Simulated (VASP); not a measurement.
# In2Ag: the relaxed cell at several levels

Which functional gives the lattice of In2Ag as experiment finds it, and is a dearer one worth its cost? The levels: PBEsol, LDA, PBE, r2SCAN and PBEsol + D3(BJ). The start is a cell from a database of measured crystal structures.

Main program and level: VASP 6.6.1; PBEsol; plane waves and PAW (In_d, Ag), in the first sound run; inputs show where later runs differ.

Report form: the programs' logs are mostly left out.

## 1. The structure

Before any relaxation, the start is as follows. It takes space group I4/mcm (No. 140, tetragonal). Conventional cell: a = 6.881 Å, b = 6.881 Å, c = 5.620 Å, α = 90.00°, β = 90.00°, γ = 90.00°. Nearest to In lie 4 Ag at 2.95 Å and 1 In at 3.04 Å. Ag has 2 Ag at 2.81 Å and 8 In at 2.95 Å nearest. Farther neighbours are not listed.

Coordinates:

```cif
data_structure
_symmetry_space_group_name_H-M 'I4/mcm'
_symmetry_Int_Tables_number 140
_cell_length_a 6.8810
_cell_length_b 6.8810
_cell_length_c 5.6200
_cell_angle_alpha 90.000
_cell_angle_beta 90.000
_cell_angle_gamma 90.000
_cell_volume 266.10
loop_
_atom_site_label
_atom_site_type_symbol
_atom_site_symmetry_multiplicity
_atom_site_Wyckoff_symbol
_atom_site_fract_x
_atom_site_fract_y
_atom_site_fract_z
_atom_site_occupancy
In1 In 8 h 0.15630 0.65630 0.00000 1
Ag1 Ag 4 a 0.00000 0.00000 0.25000 1
```

## 2. Relaxation with PBEsol

The start need not lie at this functional's minimum. ISIF = 3 frees volume, shape and positions, and EDIFFG sets the threshold on forces and stress at which the search stops. PBEsol restores the gradient expansion of exchange and is tuned for the cells of solids.

Contents of INCAR:

```
SYSTEM = In2Ag
PREC = Accurate
ENCUT = 520
EDIFF = 1E-06
NELM = 100
ISMEAR = -1
SIGMA = 0.05
LREAL = .FALSE.
ALGO = Normal
GGA = PS
NBANDS = 45
LASPH = .TRUE.
LORBIT = 11
LWAVE = .FALSE.
LCHARG = .FALSE.
KPAR = 2
IBRION = 2
NSW = 60
ISIF = 3
EDIFFG = -0.01
```

Contents of POSCAR:

```
In2Ag
1.0
   -3.4405000000      3.4405000000      2.8100000000
    3.4405000000     -3.4405000000      2.8100000000
    3.4405000000      3.4405000000     -2.8100000000
In Ag
4 2
Direct
    0.6563000000      0.1563000000      0.8126000000
    0.1563000000      0.3437000000      0.5000000000
    0.3437000000      0.8437000000      0.1874000000
    0.8437000000      0.6563000000      0.5000000000
    0.2500000000      0.2500000000      0.0000000000
    0.7500000000      0.7500000000      0.0000000000
```

Contents of KPOINTS:

```
Automatic mesh
0
Gamma
5 5 5
0 0 0
```

PAW data sets: In_d and Ag (PBE family, release 64).

On the command line:

```sh
$ mpirun -np 2 vasp_std
```

Run time: 2.1 min. Hardware: 2 MPI ranks of Intel Xeon 6975P-C (Granite Rapids), shared host; peak memory 0.62 GiB; 4.2 min of CPU time.

The k-mesh is coarse for a metal. The PAW data sets were made with PBE, which is usual practice but a small mismatch for other functionals. The run keeps the 16 symmetry operations of its start, so it cannot find a distortion of lower symmetry.

Step by step:

```
step  energy less that of the first step (eV)  largest force (eV/Å)  pressure (GPa)  volume (Å³)
   1                                   0.0000                0.0774           -0.98       133.05
   2                                  -0.0154                0.0635            0.28       130.46
   3                                  -0.0155                0.0615            0.38       130.25
   4                                  -0.0190                0.0219            0.13       130.74
   5                                  -0.0192                0.0098            0.07       130.88
   6                                  -0.0192                0.0082            0.05       130.90
   7                                  -0.0192                0.0069           -0.02       131.03
```

```
conventional cell, symmetrised  before  after  change
                         a (Å)   6.881  6.795  -1.2 %
                         b (Å)   6.881  6.795  -1.2 %
                         c (Å)   5.620  5.675  +1.0 %
              volume (Å³/atom)   22.17  21.84  -1.5 %
```

The relaxed structure:

```cif
data_structure
_symmetry_space_group_name_H-M 'P 1'
_symmetry_Int_Tables_number 1
_cell_length_a 5.5803
_cell_length_b 5.5803
_cell_length_c 5.5803
_cell_angle_alpha 104.984
_cell_angle_beta 104.984
_cell_angle_gamma 118.876
_cell_volume 131.03
loop_
_atom_site_label
_atom_site_type_symbol
_atom_site_fract_x
_atom_site_fract_y
_atom_site_fract_z
_atom_site_occupancy
In1 In 0.65533 0.15533 0.81066 1
In2 In 0.15533 0.34467 0.50000 1
In3 In 0.34467 0.84467 0.18934 1
In4 In 0.84467 0.65533 0.50000 1
Ag5 Ag 0.25000 0.25000 0.00000 1
Ag6 Ag 0.75000 0.75000 0.00000 1
```

This step gave:

```yaml
electrons: 74
bands: 45
irreducible_k_points: 18
symmetry_operations: 16
free_energy_toten: -18.91 eV
energy_at_zero_smearing: -18.90 eV
fermi_energy: 8.219 eV
pressure: -0.01743 GPa
metallic: yes
scf_cycles_over_all_ionic_steps: 54
```

It ends with a largest force of 0.007 eV/Å and a pressure of -0.02 GPa. The volume lies -1.5 % from that of the database's start, which holds the thermal and zero-point expansion of its experiment. The conventional cell has a = 6.795 and c = 5.675 Å.

## 3. Relaxation with LDA

This step: LDA; plane waves and PAW (In_d, Ag) (VASP 6.6.1).

LDA, the lowest rung, knows the local density alone.

INCAR: that of step 2 with these lines changed.

```diff
@@ -9,3 +9,3 @@
 ALGO = Normal
-GGA = PS
+GGA = CA
 NBANDS = 45
```

POSCAR is that of step 2.

KPOINTS is that of step 2.

On the command line:

```sh
$ mpirun -np 2 vasp_std
```

Wall time 3.4 min (2 MPI ranks); peak memory 0.52 GiB; 6.6 min of CPU time.

The PAW data sets were made with PBE, though LDA sets exist; this is a small mismatch.

Step by step:

```
step  energy less that of the first step (eV)  largest force (eV/Å)  pressure (GPa)  volume (Å³)
   1                                   0.0000                0.0512           -3.36       133.05
   2                                  -0.0763                0.1077            1.24       124.30
   3                                  -0.0827                0.0964            0.18       126.05
   4                                  -0.0875                0.0536            0.11       126.13
   5                                  -0.0885                0.0245            0.06       126.18
   6                                  -0.0885                0.0217            0.07       126.19
   7                                  -0.0885                0.0198            0.06       126.19
   8                                  -0.0886                0.0132           -0.03       126.35
   9                                  -0.0887                0.0095           -0.09       126.43
  10                                  -0.0887                0.0050           -0.06       126.36
```

```
conventional cell, symmetrised  before  after  change
                         a (Å)   6.881  6.716  -2.4 %
                         b (Å)   6.881  6.716  -2.4 %
                         c (Å)   5.620  5.603  -0.3 %
              volume (Å³/atom)   22.17  21.06  -5.0 %
```

The atoms that moved most (Å, as changes of fractional coordinates times the final cell):

```
atom      dx      dy     dz  length
 In2   0.009  -0.009  0.000   0.013
 In4  -0.009   0.009  0.000   0.013
 In3   0.009   0.009  0.000   0.013
 In1  -0.009  -0.009  0.000   0.013
```

Final coordinates:

```cif
data_structure
_symmetry_space_group_name_H-M 'P 1'
_symmetry_Int_Tables_number 1
_cell_length_a 5.5137
_cell_length_b 5.5137
_cell_length_c 5.5137
_cell_angle_alpha 104.959
_cell_angle_beta 104.959
_cell_angle_gamma 118.931
_cell_volume 126.36
loop_
_atom_site_label
_atom_site_type_symbol
_atom_site_fract_x
_atom_site_fract_y
_atom_site_fract_z
_atom_site_occupancy
In1 In 0.65495 0.15495 0.80991 1
In2 In 0.15495 0.34505 0.50000 1
In3 In 0.34505 0.84505 0.19009 1
In4 In 0.84505 0.65495 0.50000 1
Ag5 Ag 0.25000 0.25000 0.00000 1
Ag6 Ag 0.75000 0.75000 0.00000 1
```

Numbers from this step:

```
free energy (TOTEN)             : -21.07 eV
energy at zero smearing         : -21.06 eV
Fermi energy                    : 8.503 eV
pressure                        : -0.05525 GPa
SCF cycles over all ionic steps : 79
```

It ends at 21.06 Å³/atom, -5.0 % from the start, with -0.06 GPa left. The conventional cell has a = 6.716 and c = 5.603 Å.

## 4. Relaxation with PBE

This step: PBE; plane waves and PAW (In_d, Ag) (VASP 6.6.1).

PBE, the usual starting point, adds the gradient of the density.

INCAR: that of step 3 with these lines changed.

```diff
@@ -9,3 +9,3 @@
 ALGO = Normal
-GGA = CA
+GGA = PE
 NBANDS = 45
```

POSCAR is that of step 3.

KPOINTS is that of step 3.

On the command line:

```sh
$ mpirun -np 2 vasp_std
```

It took 2.2 min on 2 MPI ranks; peak memory 0.6 GiB.

Step by step:

```
step  energy less that of the first step (eV)  largest force (eV/Å)  pressure (GPa)  volume (Å³)
   1                                   0.0000                0.1274            3.36       133.05
   2                                  -0.0858                0.0108           -0.48       142.20
   3                                  -0.0869                0.0221           -0.13       141.18
   4                                  -0.0904                0.0082           -0.06       141.00
   5                                  -0.0917                0.0046            0.00       140.84
   6                                  -0.0917                0.0085            0.01       140.79
```

```
conventional cell, symmetrised  before  after  change
                         a (Å)   6.881  6.951  +1.0 %
                         b (Å)   6.881  6.951  +1.0 %
                         c (Å)   5.620  5.827  +3.7 %
              volume (Å³/atom)   22.17  23.47  +5.8 %
```

Final coordinates:

```cif
data_structure
_symmetry_space_group_name_H-M 'P 1'
_symmetry_Int_Tables_number 1
_cell_length_a 5.7141
_cell_length_b 5.7141
_cell_length_c 5.7141
_cell_angle_alpha 105.070
_cell_angle_beta 105.070
_cell_angle_gamma 118.685
_cell_volume 140.79
loop_
_atom_site_label
_atom_site_type_symbol
_atom_site_fract_x
_atom_site_fract_y
_atom_site_fract_z
_atom_site_occupancy
In1 In 0.65549 0.15549 0.81098 1
In2 In 0.15549 0.34451 0.50000 1
In3 In 0.34451 0.84451 0.18902 1
In4 In 0.84451 0.65549 0.50000 1
Ag5 Ag 0.25000 0.25000 0.00000 1
Ag6 Ag 0.75000 0.75000 0.00000 1
```

It ends at 23.47 Å³/atom, +5.8 % from the start, with 0.01 GPa left. The conventional cell has a = 6.951 and c = 5.827 Å.

## 5. Relaxation with r2SCAN

This step: r2SCAN; plane waves and PAW (In_d, Ag) (VASP 6.6.1).

r2SCAN adds the kinetic-energy density, costs more than a GGA and is run with LASPH.

INCAR: that of step 4 with these lines changed.

```diff
@@ -9,5 +9,5 @@
 ALGO = Normal
-GGA = PE
+METAGGA = R2SCAN
+LASPH = .TRUE.
 NBANDS = 45
-LASPH = .TRUE.
 LORBIT = 11
```

POSCAR is that of step 4.

KPOINTS is that of step 4.

On the command line:

```sh
$ mpirun -np 2 vasp_std
```

Wall time 6.8 min (2 MPI ranks); peak memory 0.63 GiB; 13 min of CPU time.

Step by step:

```
step  energy less that of the first step (eV)  largest force (eV/Å)  pressure (GPa)  volume (Å³)
   1                                   0.0000                0.1274            1.02       133.05
   2                                  -0.0187                0.0523           -0.26       135.77
   3                                  -0.0189                0.0434           -0.39       136.09
   4                                  -0.0226                0.0166           -0.09       135.44
   5                                  -0.0228                0.0081           -0.01       135.26
```

```
conventional cell, symmetrised  before  after  change
                         a (Å)   6.881  6.864  -0.3 %
                         b (Å)   6.881  6.864  -0.3 %
                         c (Å)   5.620  5.742  +2.2 %
              volume (Å³/atom)   22.17  22.54  +1.7 %
```

The atoms that moved most (Å, as changes of fractional coordinates times the final cell):

```
atom      dx      dy     dz  length
 In2   0.008  -0.008  0.000   0.011
 In4  -0.008   0.008  0.000   0.011
 In1  -0.008  -0.008  0.000   0.011
 In3   0.008   0.008  0.000   0.011
```

The relaxed structure:

```cif
data_structure
_symmetry_space_group_name_H-M 'P 1'
_symmetry_Int_Tables_number 1
_cell_length_a 5.6390
_cell_length_b 5.6390
_cell_length_c 5.6390
_cell_angle_alpha 105.025
_cell_angle_beta 105.025
_cell_angle_gamma 118.784
_cell_volume 135.26
loop_
_atom_site_label
_atom_site_type_symbol
_atom_site_fract_x
_atom_site_fract_y
_atom_site_fract_z
_atom_site_occupancy
In1 In 0.65518 0.15518 0.81036 1
In2 In 0.15518 0.34482 0.50000 1
In3 In 0.34482 0.84482 0.18964 1
In4 In 0.84482 0.65518 0.50000 1
Ag5 Ag 0.25000 0.25000 0.00000 1
Ag6 Ag 0.75000 0.75000 0.00000 1
```

It ends at 22.54 Å³/atom, +1.7 % from the start, with -0.01 GPa left. The conventional cell has a = 6.864 and c = 5.742 Å.

## 6. Relaxation with PBEsol + D3(BJ)

This step: PBEsol with D3(BJ); plane waves and PAW (In_d, Ag) (VASP 6.6.1).

A dispersion term adds the long-range attraction that semilocal functionals lack. D3 with Becke-Johnson damping keeps a finite attraction at short range.

INCAR: that of step 5 with these lines changed.

```diff
@@ -9,5 +9,6 @@
 ALGO = Normal
-METAGGA = R2SCAN
+GGA = PS
+IVDW = 12
+NBANDS = 45
 LASPH = .TRUE.
-NBANDS = 45
 LORBIT = 11
```

POSCAR is that of step 5.

KPOINTS is that of step 5.

On the command line:

```sh
$ mpirun -np 2 vasp_std
```

The job ended after 2.5 min (2 MPI ranks; peak memory 0.64 GiB).

Dispersion corrections of this kind ignore metallic screening and tend to overbind metals.

It ends at 20.80 Å³/atom, -6.2 % from the start, with 0.03 GPa left. The conventional cell has a = 6.697 and c = 5.567 Å. Against plain PBEsol, the dispersion term moves a by -1.4 % and c by -1.9 %.

## 7. The cells as a table

This step: relaxed cells at several levels; plane waves and PAW (VASP 6.6.1).

Derived from the runs above.

Lengths are those of the conventional cell; cost is the wall time of each run, as given at its step, times its ranks, without the set-up around it. Results by level, by row:

```
          level  volume (Å³/atom)  change from the start (%)  a (Å)  c (Å)  cost (core minutes)
         PBEsol             21.84                       -1.5  6.795  5.675                  4.2
            LDA             21.06                         -5  6.716  5.603                  6.8
            PBE             23.47                        5.8  6.951  5.827                 4.47
         r2SCAN             22.54                        1.7  6.864  5.742                 13.6
PBEsol + D3(BJ)              20.8                       -6.2  6.697  5.567                 4.97
```

## 8. Outcome

```
volume, PBEsol          : 21.84 Å³/atom
volume, LDA             : 21.06 Å³/atom
volume, PBE             : 23.47 Å³/atom
volume, r2SCAN          : 22.54 Å³/atom
volume, PBEsol + D3(BJ) : 20.80 Å³/atom
```

**Reading.** For In2Ag the levels give volumes between 20.80 Å³/atom (PBEsol + D3(BJ)) and 23.47 Å³/atom (PBE), a spread of 12.8 %, while the cost of the finished runs spans a factor of 3.2. Against the volume of the start, a cell from experiment, PBEsol comes nearest (-1.5 %) and PBEsol + D3(BJ) lies farthest (-6.2 %); thermal expansion is in that cell alone. Within 2 % of it: PBEsol and r2SCAN. The costs hold the number of ionic steps as well as the price of the functional. Against the listed lengths the levels give a from -2.7 % to +1.0 % and c from -1.0 % to +3.7 %. Adding D3(BJ) to PBEsol changes the volume by -4.7 % (a by -1.4 % and c by -1.9 %). Pairwise corrections of the D and TS kind ignore the screening in a metal, so they may overbind here. Within 0.02 Å all end in space group I4/mcm; the runs can't lower the symmetry of the start. The k-sampling is coarse for a metal, so the Fermi level, pressures and the shape of the cell carry errors. Each is a single relaxation on the plane waves of the start cell, so larger changes of volume carry a basis-set error that was not tested here. Zero-point and thermal expansion are not included.

[Lines on the potential files, build, host, timing and source positions are cut from VASP's logs without a mark.]

[Logs are printed without paths, hosts, clocks, repeated set-up lines and the standing remarks that a program may print on its own settings, such as how far it seeks lower states.]

[Hosts, paths, dates, database ids (printed as entryN), source tags and the programs' standing remarks are cut or masked in the printed files.]

[A measured line is paired with the nearest computed mode of its activity, which favours agreement.]

[In band tables of VASP the shares of atoms and orbitals are scaled to a sum of 1 inside the atoms' spheres.]
